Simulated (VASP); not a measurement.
# LiCl in VASP: notebook

Runs on LiCl. Level: LDA. Tasks: single point, relaxation of the atoms.

All numbers are computed with VASP 6.6.1; they aren't measurements. Logs are shortened: lines on timing, memory, paths and dates and some standing lists are left out, and cuts for length are marked.

**1. The cell of the first run**

The structure is hexagonal, space group P6_3mc (No. 186). Conventional cell: a = 3.800 Å, b = 3.800 Å, c = 6.008 Å, α = 90.00°, β = 90.00°, γ = 120.00°. Li (site symmetry 3m) has 4 Cl at 2.30 to 2.31 Å within 3.0 Å. Within 3.0 Å of Cl (site symmetry 3m) lie 4 Li at 2.30 to 2.31 Å.

**2. Single point, LDA (strain zz of -0.005, then relaxed in part)**

INCAR reads:

```
PREC = Accurate
ENCUT = 520
EDIFF = 1E-7
ISMEAR = 0
SIGMA = 0.01
LREAL = False
LASPH = True
NELM = 100
ALGO = Normal
ISIF = 2
LWAVE = False
LCHARG = False
GGA = CA
NBANDS = 18
```

KPOINTS reads:

```
regular mesh
0
Gamma
  6 6 4
```

POSCAR reads:

```
LiCl
1.0
    3.7998588811      0.0000000003      0.0000000000
   -1.8999294408      3.2907743217      0.0000000000
    0.0000000000      0.0000000000      6.0080834638
Li Cl
2 2
Direct
    0.6666666667      0.3333333333      0.8795639871
    0.3333333333      0.6666666667      0.3795639871
    0.6666666667      0.3333333333      0.4954370129
    0.3333333333      0.6666666667      0.9954370129
```

Potentials or basis: VASP PAW LDA potentials, release 64 (Li_sv, Cl).

On the command line:

```sh
$ cat potpaw_LDA.64/Li_sv/POTCAR potpaw_LDA.64/Cl/POTCAR > POTCAR
$ mpirun -np 1 vasp_std > vasp.out
```

OUTCAR:

```text
PREC = Accurate
   ENCUT = 520
   EDIFF = 1E-7
   ISMEAR = 0
   LREAL = False
   LASPH = True
   NELM = 100
   ISIF = 2
   GGA = CA

 ion  position               nearest neighbor table
   1  0.667  0.333  0.880-   4 2.30   4 2.30   4 2.30   3 2.31
   2  0.333  0.667  0.380-   3 2.30   3 2.30   3 2.30   4 2.31
   3  0.667  0.333  0.495-   2 2.30   2 2.30   2 2.30   1 2.31
   4  0.333  0.667  0.995-   1 2.30   1 2.30   1 2.30   2 2.31

  LATTYP: Found a hexagonal cell.
 ALAT       =     3.7998588811
 C/A-ratio  =     1.5811333136

  Lattice vectors:

 A1 = (   3.7998588811,   0.0000000003,   0.0000000000)
 A2 = (  -1.8999294408,   3.2907743217,   0.0000000000)
 A3 = (   0.0000000000,   0.0000000000,   6.0080834638)

Analysis of symmetry for initial positions (statically):
=====================================================================
 Subroutine PRICEL returns:
 Original cell was already a primitive cell.

 Routine SETGRP: Setting up the symmetry group for a
 hexagonal supercell.

 Subroutine GETGRP returns: Found 12 space group operations
 (whereof  6 operations were pure point group operations)
 out of a pool of 24 trial point group operations.

The static configuration has the point symmetry C_3v.
 The point group associated with its full space group is C_6v.

Analysis of symmetry for dynamics (positions and initial velocities):
=====================================================================
 Subroutine PRICEL returns:
 Original cell was already a primitive cell.

 Routine SETGRP: Setting up the symmetry group for a
 hexagonal supercell.

 Subroutine GETGRP returns: Found 12 space group operations
 (whereof  6 operations were pure point group operations)
 out of a pool of 24 trial point group operations.

The dynamic configuration has the point symmetry C_3v.
 The point group associated with its full space group is C_6v.

 Subroutine INISYM returns: Found 12 space group operations
 (whereof  6 operations are pure point group operations),
 and found     1 'primitive' translations

----------------------------------------------------------------------------------------

                                     Primitive cell

  volume of cell :      75.1279

[... 84 lines left out ...]
   LSORBIT =      F    spin-orbit coupling
   LASPH  =      T    aspherical Exc in radial PAW
   ENCUT  =  520.0 eV  38.22 Ry    6.18 a.u.   7.07  7.07 11.17*2*pi/ulx,y,z
   NELM   =    100;   NELMIN=  2; NELMDL= -5     # of ELM steps
   EDIFF  = 0.1E-06   stopping-criterion for ELM
   LREAL  =      F    real-space projection
   EDIFFG = 0.1E-05   stopping-criterion for IOM
   NSW    =      0    number of steps for IOM
   IBRION =     -1    ionic relax: 0-MD 1-quasi-New 2-CG
   NFREE  =      0    steps in history (QN), initial steepest desc. (CG)
   ISIF   =      2    stress and relaxation
   ISYM   =      2    0-nonsym 1-usesym 2-fastsym
   POTIM  = 0.5000    time-step for ionic-motion
   TEBEG  =    0.0;   TEEND  =   0.0 temperature during run
   PSTRESS=    0.0 pullay stress
   NELECT =      20.0000    total number of electrons
   NUPDOWN=      -1.0000    fix difference up-down
   EMIN   =  10.00;   EMAX   =-10.00  energy-range for DOS
   EFERMI =   0.00;   METHOD = LEGACY
   ISMEAR =     0;   SIGMA  =   0.01  broadening in eV -4-tet -1-fermi 0-gaus
   EFERMI_NEDOS =   21; number of points for ismear=-14 and -15
   IALGO  =     38    algorithm
   IMIX   =      4    mixing-type and parameters
     AMIX     =   0.40;   BMIX     =  1.00
     AMIX_MAG =   1.60;   BMIX_MAG =  1.00
  volume/ion in A,a.u.               =      18.78       126.75
  Fermi-wavevector in a.u.,A,eV,Ry     =   1.053136  1.990138 15.090150  1.109095
  Thomas-Fermi vector in A             =   2.188246
   LORBIT       =      0    0 simple, 1 ext, 2 COOP (PROOUT), +10 PAW based schemes
   GGA     = CA    functional components
   LHFCALC =     F    Hartree Fock is set to
   AEXX    =    0.0000 exact exchange contribution
   IVDW    =     0    specifies the selected vdW correction
   LEPSILON=     F    determine dielectric tensor
   LRPA    =     F    only Hartree local field effects (RPA)
 non-spin polarized calculation
 Gauss-broadening in eV      SIGMA  =   0.01
  energy-cutoff  :      520.00
  volume of cell :       75.13
 maximum number of plane-waves:      2046
   NGX = 15   NGY = 15   NGZ = 23

 number of electron      19.9999991 magnetization

 Free energy of the ion-electron system (eV)
  ---------------------------------------------------
  ext. energy  EPLUGINS =         0.00000000
  ---------------------------------------------------
  free energy    TOTEN  =       -16.05283013 eV

  energy without entropy =      -16.05283013  energy(sigma->0) =      -16.05283013

 E-fermi :  -0.6139     XC(G=0):  -8.5635

 val. band max:       -0.6739417254   @ k =   0.0000   0.0000   0.0000
 cond. band min:       5.1953917920   @ k =   0.0000   0.0000   0.0000
 fundamental gap:      5.8693335174
 Fermi energy:        -0.6139458925

 k-point     1 :       0.0000    0.0000    0.0000
  band No.  band energies     occupation
      1     -42.4424      2.00000
      2     -42.4393      2.00000
      3     -13.6391      2.00000
      4     -13.2100      2.00000
      5      -3.2215      2.00000
      6      -1.2368      2.00000
[... 418 lines left out ...]
      5      -2.5284      2.00000
      6      -2.5284      2.00000
[... 10 lines left out ...]
     17      11.6331      0.00000
     18      11.6331      0.00000

------------------------ aborting loop because EDIFF is reached ----------------------------------------

  FORCE on cell =-STRESS in cart. coord.  units (eV):
  Direction    XX          YY          ZZ          XY          YZ          ZX
  --------------------------------------------------------------------------------------
  -------------------------------------------------------------------------------------
  Total        0.0260901      0.0260901      0.0591765      0.0000000      0.0000000      0.0000000
  in kB        0.5563973      0.5563973      1.2619963      0.0000000      0.0000000      0.0000000
  external PRESSURE =       0.7915969 kB  Pullay stress =       0.0000000 kB

 VOLUME and BASIS-vectors are now :
 -----------------------------------------------------------------------------
  energy-cutoff  :      520.00
  volume of cell :       75.13
      direct lattice vectors                 reciprocal lattice vectors
     3.799858881  0.000000000  0.000000000     0.263167668  0.151939924  0.000000000
    -1.899929441  3.290774322  0.000000000    -0.000000000  0.303879848  0.000000000
     0.000000000  0.000000000  6.008083464     0.000000000  0.000000000  0.166442428

 POSITION                                       TOTAL-FORCE (eV/Angst)
 -----------------------------------------------------------------------------------
      1.89993      1.09692      5.28449        -0.000000      0.000000      0.000401
     -0.00000      2.19385      2.28045         0.000000     -0.000000      0.000401
      1.89993      1.09692      2.97663        -0.000000      0.000000     -0.000401
     -0.00000      2.19385      5.98067        -0.000000     -0.000000     -0.000401
 -----------------------------------------------------------------------------------
    total drift:                                0.000000      0.000000     -0.000526

  FREE ENERGIE OF THE ION-ELECTRON SYSTEM (eV)
  ---------------------------------------------------
  free  energy   TOTEN  =       -16.0528301278 eV

  energy  without entropy=      -16.0528301278  energy(sigma->0) =      -16.05283013
```

stdout:

```text
POSCAR found type information on POSCAR LiCl
 POSCAR found :  2 types and       4 ions
 scaLAPACK will be used
 LDA part: xc-table for (Slater(with rela. corr.)+CA(PZ))
 , standard interpolation
 POSCAR, INCAR and KPOINTS ok, starting setup
 FFT: planning ... GRIDC
 FFT: planning ... GRID_SOFT
 FFT: planning ... GRID
 WAVECAR not read
 entering main loop
```

It took 20 s on 1 thread of Intel Xeon Platinum 8259CL at 2.50GHz (Skylake/Cascade Lake), shared host; peak memory 0.16 GiB.

Results:

```yaml
Free_energy: -16.0528 eV
Band_gap_on_the_k_mesh: 5.87 eV
```

Levels at points of the mesh, in eV from the valence-band top:
```csv
k point,band 6,band 7,band 8,band 9,band 10,band 11,band 12,band 13,band 14,band 15
"(0.00, 0.00, 0.00)",-0.56,-0.56,-0.14,-0.14,0.00,5.87,8.11,9.64,9.64,10.39
"(0.50, 0.00, 0.00)",-1.69,-1.44,-1.20,-0.76,-0.47,7.55,7.63,9.06,10.07,10.65
"(0.00, 0.00, 0.50)",-1.42,-0.36,-0.36,-0.36,-0.36,7.24,7.24,9.88,9.88,9.88
"(0.50, 0.00, 0.50)",-2.27,-0.86,-0.86,-0.73,-0.73,7.03,7.03,9.71,9.71,11.69
```

Caveat: the cell differs from its parent crystal (strain zz of -0.005, then relaxed in part); the cutoff is under 1.25 times the usual one of these potentials, so pressure, stress and relaxed cells hold a basis-set (Pulay) error. A k mesh can miss the band edges.

**3. Single point, LDA (strain xx of -0.005, then relaxed in part)**

INCAR reads:

```
PREC = Accurate ; ENCUT = 520
EDIFF = 1E-6 ; ISMEAR = 0
SIGMA = 0.01 ; LREAL = False
LASPH = True ; NELM = 80
ALGO = Normal ; ISIF = 2
LWAVE = False ; LCHARG = False
NBANDS = 18
```

KPOINTS reads:

```
Automatic mesh
0
Gamma
  6 6 4
```

POSCAR reads:

```
LiCl
1.0
    3.7808595867      0.0000000003      0.0000000000
   -1.8904297936      3.2907743217      0.0000000000
    0.0000000000      0.0000000000      6.0382748380
Li Cl
2 2
Direct
    0.6665343436      0.3330686871      0.8786346203
    0.3334656564      0.6669313129      0.3786346203
    0.6660577727      0.3321155455      0.4963663797
    0.3339422273      0.6678844545      0.9963663797
```

Potentials or basis: VASP PAW LDA potentials, release 64 (Li_sv, Cl).

On the command line:

```sh
$ cat potpaw_LDA.64/Li_sv/POTCAR potpaw_LDA.64/Cl/POTCAR > POTCAR
$ mpirun -np 1 vasp_std > vasp.out
```

Wall time 32 s (1 thread of Intel Xeon Platinum 8259CL at 2.50GHz (Skylake/Cascade Lake), shared host); peak memory 0.17 GiB.

Results (log left out):

| Item | Value |
| --- | --- |
| Free energy | -16.0528 eV |
| Band gap on the k mesh | 5.89 eV |

Levels at points of the mesh, in eV from the valence-band top:
```tsv
k point	band 7	band 8	band 9	band 10	band 11	band 12	band 13	band 14
(0.00, 0.00, 0.00)	-0.51	-0.12	-0.10	0.00	5.89	8.14	9.67	9.72
(0.50, 0.00, 0.00)	-1.41	-1.17	-0.75	-0.45	7.54	7.65	9.07	10.08
(0.00, 0.50, 0.00)	-1.41	-1.14	-0.76	-0.43	7.56	7.67	9.09	10.13
(0.00, 0.00, 0.50)	-0.33	-0.33	-0.31	-0.31	7.25	7.25	9.92	9.92
(0.50, 0.00, 0.50)	-0.84	-0.84	-0.73	-0.73	7.05	7.05	9.74	9.74
(0.00, 0.50, 0.50)	-0.81	-0.81	-0.73	-0.73	7.05	7.05	9.74	9.74
```

Caveat: the cell differs from its parent crystal (strain xx of -0.005, then relaxed in part); the cutoff is under 1.25 times the usual one of these potentials, so pressure, stress and relaxed cells hold a basis-set (Pulay) error.

(Continued in part 2 of 3.)
